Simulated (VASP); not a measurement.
# BeAl31HO48 (a cell with a defect) in VASP: a series of runs, part 2 of 2

VASP 6.6.1. Earlier steps stand in the parts before.

**3. Single point, HSE06**

Input file POSCAR:

```
BeAl31HO48
1.0
    4.8087130800      2.7763117900      8.7490035400
   -4.8087130800      2.7763117900      8.7490035400
    0.0000000000     -5.5526235900      8.7490035400
Al Be O H
31 1 48 1
Direct
    0.1760727360      0.1760727360      0.1760727360
    0.0739272640      0.0739272640      0.0739272640
    0.3239272640      0.3239272640      0.3239272640
    0.1760727360      0.1760727360      0.6760727360
    0.0739272640      0.0739272640      0.5739272640
    0.3239272640      0.3239272640      0.8239272640
    0.4260727360      0.4260727360      0.9260727360
    0.1760727360      0.6760727360      0.1760727360
    0.0739272640      0.5739272640      0.0739272640
    0.3239272640      0.8239272640      0.3239272640
    0.4260727360      0.9260727360      0.4260727360
    0.1760727360      0.6760727360      0.6760727360
    0.0739272640      0.5739272640      0.5739272640
    0.3239272640      0.8239272640      0.8239272640
    0.4260727360      0.9260727360      0.9260727360
    0.6760727360      0.1760727360      0.1760727360
    0.5739272640      0.0739272640      0.0739272640
    0.8239272640      0.3239272640      0.3239272640
    0.9260727360      0.4260727360      0.4260727360
    0.6760727360      0.1760727360      0.6760727360
    0.5739272640      0.0739272640      0.5739272640
    0.8239272640      0.3239272640      0.8239272640
    0.9260727360      0.4260727360      0.9260727360
    0.6760727360      0.6760727360      0.1760727360
    0.5739272640      0.5739272640      0.0739272640
    0.8239272640      0.8239272640      0.3239272640
    0.9260727360      0.9260727360      0.4260727360
    0.6760727360      0.6760727360      0.6760727360
    0.5739272640      0.5739272640      0.5739272640
    0.8239272640      0.8239272640      0.8239272640
    0.9260727360      0.9260727360      0.9260727360
    0.4260727360      0.4260727360      0.4260727360
    0.2780858180      0.4719141820      0.1250000000
    0.1250000000      0.2780858180      0.4719141820
    0.4719141820      0.1250000000      0.2780858180
    0.2219141820      0.0280858180      0.3750000000
    0.3750000000      0.2219141820      0.0280858180
    0.0280858180      0.3750000000      0.2219141820
    0.2780858180      0.4719141820      0.6250000000
    0.1250000000      0.2780858180      0.9719141820
    0.4719141820      0.1250000000      0.7780858180
    0.2219141820      0.0280858180      0.8750000000
    0.3750000000      0.2219141820      0.5280858180
    0.0280858180      0.3750000000      0.7219141820
    0.2780858180      0.9719141820      0.1250000000
    0.1250000000      0.7780858180      0.4719141820
    0.4719141820      0.6250000000      0.2780858180
    0.2219141820      0.5280858180      0.3750000000
    0.3750000000      0.7219141820      0.0280858180
    0.0280858180      0.8750000000      0.2219141820
    0.2780858180      0.9719141820      0.6250000000
    0.1250000000      0.7780858180      0.9719141820
    0.4719141820      0.6250000000      0.7780858180
    0.2219141820      0.5280858180      0.8750000000
    0.3750000000      0.7219141820      0.5280858180
    0.0280858180      0.8750000000      0.7219141820
    0.7780858180      0.4719141820      0.1250000000
    0.6250000000      0.2780858180      0.4719141820
    0.9719141820      0.1250000000      0.2780858180
    0.7219141820      0.0280858180      0.3750000000
    0.8750000000      0.2219141820      0.0280858180
    0.5280858180      0.3750000000      0.2219141820
    0.7780858180      0.4719141820      0.6250000000
    0.6250000000      0.2780858180      0.9719141820
    0.9719141820      0.1250000000      0.7780858180
    0.7219141820      0.0280858180      0.8750000000
    0.8750000000      0.2219141820      0.5280858180
    0.5280858180      0.3750000000      0.7219141820
    0.7780858180      0.9719141820      0.1250000000
    0.6250000000      0.7780858180      0.4719141820
    0.9719141820      0.6250000000      0.2780858180
    0.7219141820      0.5280858180      0.3750000000
    0.8750000000      0.7219141820      0.0280858180
    0.5280858180      0.8750000000      0.2219141820
    0.7780858180      0.9719141820      0.6250000000
    0.6250000000      0.7780858180      0.9719141820
    0.9719141820      0.6250000000      0.7780858180
    0.7219141820      0.5280858180      0.8750000000
    0.8750000000      0.7219141820      0.5280858180
    0.5280858180      0.8750000000      0.7219141820
    0.1992058180      0.4962501820      0.7312050000
```

Input file INCAR.step1:

```
SYSTEM = BeAl31HO48
PREC = Accurate ; ENCUT = 520
EDIFF = 1E-5 ; ISMEAR = -1
SIGMA = 0.01 ; LREAL = Auto
LASPH = .True. ; NELM = 60
ALGO = Normal ; ISIF = 2
LWAVE = .True. ; LCHARG = .False.
NBANDS = 238 ; GGA = PE
LUSENCCL = .False.
```

Input file INCAR.step2:

```
SYSTEM = BeAl31HO48
PREC = Accurate ; ENCUT = 520
EDIFF = 1E-6 ; ISMEAR = -1
SIGMA = 0.01 ; LREAL = Auto
LASPH = .True. ; NELM = 60
ALGO = Normal ; ISIF = 2
LWAVE = .False. ; LCHARG = .False.
GGA = PE ; LHFCALC = .True.
HFSCREEN = 0.2079 ; PRECFOCK = Fast
NBANDS = 238 ; ISTART = 1
LUSENCCL = .False.
```

Input file KPOINTS:

```
Automatic mesh
0
Gamma
  1 1 1
  0 0 0
```

Potentials or basis: VASP PAW PBE potentials, release 64 (Al, Be, O, H).

On the command line:

```console
cat potpaw_PBE.64/Al/POTCAR potpaw_PBE.64/Be/POTCAR potpaw_PBE.64/O/POTCAR potpaw_PBE.64/H/POTCAR > POTCAR
cp INCAR.step1 INCAR
mpirun -np 1 vasp_gam > vasp.out
cp INCAR.step2 INCAR
mpirun -np 1 vasp_gam > vasp.out
```

Run time: 11 min. Hardware: 1 × NVIDIA H100 80GB with 1 thread of Intel Xeon Platinum 8481C at 2.70GHz (Sapphire Rapids), shared host; peak memory 1.7 GiB.

Results (log left out):

| Property | Result |
| --- | --- |
| Free energy | -718.6034 eV |
| Pressure | -8.1 GPa |
| Largest force | 6.941 eV/Å |
| Band gap on the k mesh | 6.76 eV |

Forces in eV/Å, atoms in the order of the input:
```
Al   0.163 -0.380  0.115
Al   0.154 -0.308 -0.291
Al   0.229  0.081  1.595
Al   0.406  0.555  0.033
Al  -0.153  0.212  0.186
Al   4.992 -2.317  1.454
Al   0.573 -0.127  0.706
Al   0.362 -0.302  0.427
Al  -0.343 -0.697  0.578
Al   0.683  0.384 -0.361
Al  -0.101  0.258  0.219
Al  -4.541  3.371  4.024
Al  -0.786  1.410 -2.456
Al   0.008  0.040  0.275
Al   0.146 -0.127 -0.166
Al  -0.681 -0.276  0.446
Al   0.081 -0.153  0.233
Al  -0.601 -0.562 -0.465
Al   0.000 -0.019  0.002
Al  -0.054  0.528 -0.496
Al  -0.979  0.823  0.011
Al  -0.101 -0.204 -0.068
Al  -0.391 -1.184 -0.713
Al  -0.180 -0.625 -0.480
Al   0.017 -1.509  0.067
Al  -0.110  0.055  0.089
Al  -0.391  0.092 -0.274
Al  -0.091  0.026  0.003
Al   0.209  0.376  0.091
Al  -0.812 -0.102  0.248
Al  -0.163 -0.090  0.159
Be   1.513  2.188 -0.982
O   -0.192  0.332 -0.576
O   -0.110 -0.146 -0.222
O    0.137 -0.030 -0.352
O    0.048 -0.062 -0.082
O   -0.334  0.197 -0.179
O    0.097  0.265 -0.077
O   -0.461 -1.318  0.796
O   -0.268  0.927  0.216
O   -0.413 -0.211  0.211
O   -0.130 -0.089  0.077
O   -0.239 -0.550  0.014
O   -0.108  0.134  0.667
O   -0.298  0.107  0.051
O    0.427 -0.733  0.217
O   -0.136 -0.431  0.126
O   -0.389 -0.493  0.277
O   -0.221  0.277 -0.155
O   -0.057  0.022  0.050
O    0.063 -0.139 -0.197
O    0.052  0.032 -0.261
O   -0.012 -0.101 -0.259
O   -0.069  0.691 -1.353
O   -0.002 -0.631 -0.281
O    0.310 -0.163 -0.240
O    0.304  0.549  0.118
O   -0.327 -0.374  0.100
O    0.200  0.246  0.062
O    0.395 -0.020 -0.087
O    0.181  0.288  0.110
O    0.232  0.303 -0.459
O   -0.017 -0.076  0.044
O    0.009  0.155 -0.243
O    0.016 -0.009  0.004
O    0.048  0.026 -0.014
O    0.165 -0.021  0.180
O   -0.571 -0.301 -0.187
O    0.077  0.084 -0.084
O    0.022 -0.119 -0.060
O   -0.051  0.061 -0.119
O    0.075  0.013  0.281
O    0.196  0.250 -0.083
O   -0.112  0.057  0.156
O    0.421 -0.220  0.095
O    0.132  0.378  0.093
O    1.285  0.467  0.189
O    0.140  0.320  0.080
O    0.107 -0.163  0.201
O    0.099 -0.079 -0.012
H    0.224 -1.118 -3.043
```

Stress tensor (GPa, compression positive):
```
-7.27 -1.10 -0.25
-1.10 -8.91  0.04
-0.25  0.04 -7.99
```

Levels at points of the mesh, in eV from the valence-band top:
| k point | band 189 | band 190 | band 191 | band 192 | band 193 | band 194 | band 195 | band 196 |
| --- | --- | --- | --- | --- | --- | --- | --- | --- |
| (0.00, 0.00, 0.00) | -0.29 | -0.24 | -0.15 | 0.00 | 6.76 | 7.77 | 9.71 | 9.79 |

Caveat: the k points lie up to 0.79 Å⁻¹ apart; the PAW data sets were made with another functional, which shifts forces and pressure a little.
